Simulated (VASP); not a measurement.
# Si (P6_3/mmc) in VASP: a series of runs, part 2 of 2

VASP 6.6.1.

**3. Single point, r2SCAN (uniaxial strain along c: -4.5 %)**

Contents of POSCAR:

```
Si
1.0
    3.8750173298      0.0000000000      0.0000000000
   -1.9375086649      3.3558634477      0.0000000000
    0.0000000000      0.0000000000      6.0564380193
Si
4
Direct
    0.3333333335      0.6666666665      0.0607320199
    0.6666666665      0.3333333335      0.5607320199
    0.3333333335      0.6666666665      0.4392679801
    0.6666666665      0.3333333335      0.9392679801
```

Contents of INCAR.step1:

```
ALGO = Normal
EDIFF = 1E-4
ENCUT = 520
GGA = PE
ISMEAR = 0
LASPH = T
LCHARG = F
LREAL = F
LWAVE = T
NBANDS = 16
NELM = 100
PREC = Accurate
SIGMA = 0.02
```

Contents of INCAR.step2:

```
ALGO = Normal
EDIFF = 1E-6
ENCUT = 520
ISIF = 2
ISMEAR = 0
ISTART = 1
LASPH = T
LCHARG = F
LMIXTAU = T
LREAL = F
LWAVE = F
METAGGA = R2SCAN
NBANDS = 16
NELM = 100
PREC = Accurate
SIGMA = 0.02
```

Contents of KPOINTS:

```
k-points
0
Gamma
  12 12 4
```

Potentials or basis: VASP PAW PBE potentials, release 64 (Si).

Launch:

```
cat potpaw_PBE.64/Si/POTCAR > POTCAR
cp INCAR.step1 INCAR
mpirun -np 1 vasp_std > vasp.out
cp INCAR.step2 INCAR
mpirun -np 1 vasp_std > vasp.out
```

OUTCAR:

```text
EDIFF = 1E-6
   ENCUT = 520
   ISIF = 2
   ISMEAR = 0
   ISTART = 1
   LASPH = T
   LREAL = F
   METAGGA = R2SCAN
   NELM = 100
   PREC = Accurate

 ion  position               nearest neighbor table
   1  0.333  0.667  0.061-   3 2.29   4 2.36   4 2.36   4 2.36
   2  0.667  0.333  0.561-   4 2.29   3 2.36   3 2.36   3 2.36
   3  0.333  0.667  0.439-   1 2.29   2 2.36   2 2.36   2 2.36
   4  0.667  0.333  0.939-   2 2.29   1 2.36   1 2.36   1 2.36

  LATTYP: Found a hexagonal cell.
 ALAT       =     3.8750173298
[... 649 lines left out ...]
     15      13.4674      0.00000
     16      13.7603      0.00000

 [... further k-points ...]
[... 5 lines left out ...]
  --------------------------------------------------------------------------------------
  -------------------------------------------------------------------------------------
  Total       -0.8992177     -0.8992177      5.4634229      0.0000000      0.0000000      0.0000000
  in kB      -18.2928022    -18.2928022    111.1425085      0.0000000      0.0000000      0.0000000
  external PRESSURE =      24.8523013 kB  Pullay stress =       0.0000000 kB

 VOLUME and BASIS-vectors are now :
 -----------------------------------------------------------------------------
  energy-cutoff  :      520.00
  volume of cell :       78.76
      direct lattice vectors                 reciprocal lattice vectors
     3.875017330  0.000000000  0.000000000     0.258063362  0.148992952  0.000000000
    -1.937508665  3.355863448  0.000000000     0.000000000  0.297985903  0.000000000
     0.000000000  0.000000000  6.056438019     0.000000000  0.000000000  0.165113553

 POSITION                                       TOTAL-FORCE (eV/Angst)
 -----------------------------------------------------------------------------------
      0.00000      2.23724      0.36782        -0.000000     -0.000000     -0.303037
      1.93751      1.11862      3.39604        -0.000000      0.000000     -0.303037
      0.00000      2.23724      2.66040         0.000000     -0.000000      0.303037
      1.93751      1.11862      5.68862         0.000000      0.000000      0.303037
 -----------------------------------------------------------------------------------
    total drift:                               -0.000000      0.000000     -0.000000

  FREE ENERGIE OF THE ION-ELECTRON SYSTEM (eV)
  ---------------------------------------------------
  free  energy   TOTEN  =       -34.9270411722 eV

  energy  without entropy=      -34.9270411722  energy(sigma->0) =      -34.92704117
```

OUTCAR.step1:

```text
EDIFF = 1E-4
   ENCUT = 520
   GGA = PE
   ISMEAR = 0
[... 688 lines left out ...]
      0.00000      2.23724      0.36782        -0.000000      0.000000     -0.339791
      1.93751      1.11862      3.39604         0.000000      0.000000     -0.339791
      0.00000      2.23724      2.66040        -0.000000      0.000000      0.339791
      1.93751      1.11862      5.68862         0.000000      0.000000      0.339791
 -----------------------------------------------------------------------------------
    total drift:                               -0.000000      0.000000     -0.000000

  FREE ENERGIE OF THE ION-ELECTRON SYSTEM (eV)
  ---------------------------------------------------
  free  energy   TOTEN  =       -21.5252288713 eV

  energy  without entropy=      -21.5252288708  energy(sigma->0) =      -21.52522887
```

It took 4.9 min on 1 thread of Intel Xeon Platinum 8375C at 2.90GHz (Ice Lake), shared host; peak memory 0.22 GiB.

What came out:

```yaml
Free_energy: -34.9270 eV
Pressure: 2.5 GPa
Largest_force: 0.303 eV/Å
Band_gap_on_the_k_mesh: 0.32 eV, indirect (least direct gap 0.78 eV)
```

Forces on the atoms (eV/Å):
```
Si   0.000  0.000 -0.303
Si   0.000  0.000 -0.303
Si   0.000  0.000  0.303
Si   0.000  0.000  0.303
```

Stress tensor (GPa, compression positive):
```
-1.83  0.00  0.00
 0.00 -1.83  0.00
 0.00  0.00 11.11
```

Levels at points of the mesh, in eV from the valence-band top:
| k point | band 5 | band 6 | band 7 | band 8 | band 9 | band 10 | band 11 | band 12 |
| --- | --- | --- | --- | --- | --- | --- | --- | --- |
| (0.00, 0.00, 0.00) | -1.94 | -0.12 | 0.00 | 0.00 | 0.78 | 1.90 | 1.90 | 3.41 |
| (0.50, 0.00, 0.00) | -4.96 | -3.49 | -3.15 | -1.45 | 0.32 | 2.77 | 3.22 | 3.53 |
| (0.00, 0.00, 0.50) | -1.21 | -1.21 | -1.21 | -1.21 | 1.75 | 1.75 | 3.06 | 3.06 |
| (0.50, 0.00, 0.50) | -2.71 | -2.71 | -2.32 | -2.32 | 1.17 | 1.17 | 2.17 | 2.17 |

Caveat: the cell differs from its parent crystal (uniaxial strain along c: -4.5 %); the PAW data sets were made with another functional, which shifts forces and pressure a little. A k mesh can miss the band edges.

**4. Single point, r2SCAN (uniaxial strain along c: -3.0 %, then relaxed in part)**

Contents of POSCAR:

```
Si
1.0
    3.8495769290      0.0000000000      0.0000000000
   -1.9247884645      3.3338314143      0.0000000000
    0.0000000000      0.0000000000      6.1515653181
Si
4
Direct
    0.3333333335      0.6666666665      0.0607320199
    0.6666666665      0.3333333335      0.5607320199
    0.3333333335      0.6666666665      0.4392679801
    0.6666666665      0.3333333335      0.9392679801
```

Contents of INCAR.step1:

```
SYSTEM = Si
PREC     = Accurate       ! precision mode
ENCUT    = 520            ! plane-wave cutoff, eV
ISMEAR   = 0              ! smearing method
SIGMA    = 0.02           ! smearing width, eV
LREAL    = .FALSE.        ! projectors in reciprocal space
LASPH    = .TRUE.         ! aspherical terms in the spheres
NELM     = 100            ! most SCF steps
NBANDS   = 16             ! bands
GGA      = PE             ! functional
ALGO     = Normal         ! electronic algorithm
EDIFF    = 1E-4           ! SCF threshold, eV
LWAVE    = .TRUE.         ! write WAVECAR
LCHARG   = .FALSE.        ! write CHGCAR
```

Contents of INCAR.step2:

```
SYSTEM = Si
PREC     = Accurate       ! precision mode
ENCUT    = 520            ! plane-wave cutoff, eV
EDIFF    = 1E-6           ! SCF threshold, eV
ISMEAR   = 0              ! smearing method
SIGMA    = 0.02           ! smearing width, eV
LREAL    = .FALSE.        ! projectors in reciprocal space
LASPH    = .TRUE.         ! aspherical terms in the spheres
NELM     = 100            ! most SCF steps
ALGO     = Normal         ! electronic algorithm
ISIF     = 2              ! what is computed and relaxed
LWAVE    = .FALSE.        ! write WAVECAR
LCHARG   = .FALSE.        ! write CHGCAR
METAGGA  = R2SCAN         ! meta-GGA
LMIXTAU  = .TRUE.       
NBANDS   = 16             ! bands
ISTART   = 1
```

Contents of KPOINTS:

```
Automatic mesh
0
G
  12 12 4
  0 0 0
```

Launch:

```
cat potpaw_PBE.64/Si/POTCAR > POTCAR
cp INCAR.step1 INCAR
mpirun -np 1 vasp_std > vasp.out
cp INCAR.step2 INCAR
mpirun -np 1 vasp_std > vasp.out
```

Run time: 5.7 min. Hardware: 1 thread of Intel Xeon Platinum 8375C at 2.90GHz (Ice Lake), shared host; peak memory 0.22 GiB.

Results (log left out):

```yaml
Free_energy: -35.0014 eV
Pressure: 2.0 GPa
Largest_force: 0.003 eV/Å
Band_gap_on_the_k_mesh: 0.45 eV, indirect (least direct gap 1.06 eV)
```

Forces in eV/Å, atoms in the order of the input:
```
Si   0.000  0.000  0.003
Si   0.000  0.000  0.003
Si   0.000  0.000 -0.003
Si   0.000  0.000 -0.003
```

Stress tensor (GPa, compression positive):
```
-0.26  0.00  0.00
 0.00 -0.26  0.00
 0.00  0.00  6.58
```

Levels at points of the mesh, in eV from the valence-band top:
```tsv
k point	band 4	band 5	band 6	band 7	band 8	band 9	band 10	band 11	band 12	band 13
(0.00, 0.00, 0.00)	-1.79	-1.79	-0.10	0.00	0.00	1.06	2.06	2.06	3.14	4.31
(0.50, 0.00, 0.00)	-6.11	-4.89	-3.38	-3.08	-1.49	0.45	2.75	3.35	3.50	5.41
(0.00, 0.00, 0.50)	-4.13	-1.10	-1.10	-1.10	-1.10	1.95	1.95	3.15	3.15	3.15
(0.50, 0.00, 0.50)	-7.60	-2.64	-2.64	-2.37	-2.37	1.22	1.22	2.05	2.05	6.23
```

Caveat: the cell differs from its parent crystal (uniaxial strain along c: -3.0 %, then relaxed in part); the PAW data sets were made with another functional, which shifts forces and pressure a little. A k mesh can miss the band edges.

**5. Overview**

```tsv
cell	gap on the mesh (eV)	pressure (GPa)
a = 3.859, b = 3.859, c = 6.056 Å, angles 90.0, 90.0, 120.0°, 4 atoms	0.32	3.3
a = 3.875, b = 3.875, c = 6.056 Å, angles 90.0, 90.0, 120.0°, 4 atoms	0.32	2.5
a = 3.850, b = 3.850, c = 6.152 Å, angles 90.0, 90.0, 120.0°, 4 atoms	0.45	2.0
```

Alike in all rows: task single point; level r2SCAN; potentials or basis VASP PAW PBE potentials, release 64 (Si); no spin polarisation; k mesh 12 × 12 × 4; cutoff (eV) 520; smearing gaussian 0.02 eV.

Caveats: the PAW data sets were made with another functional, which shifts forces and pressure a little.

Absolute energies hang on the potentials; compare differences alone.
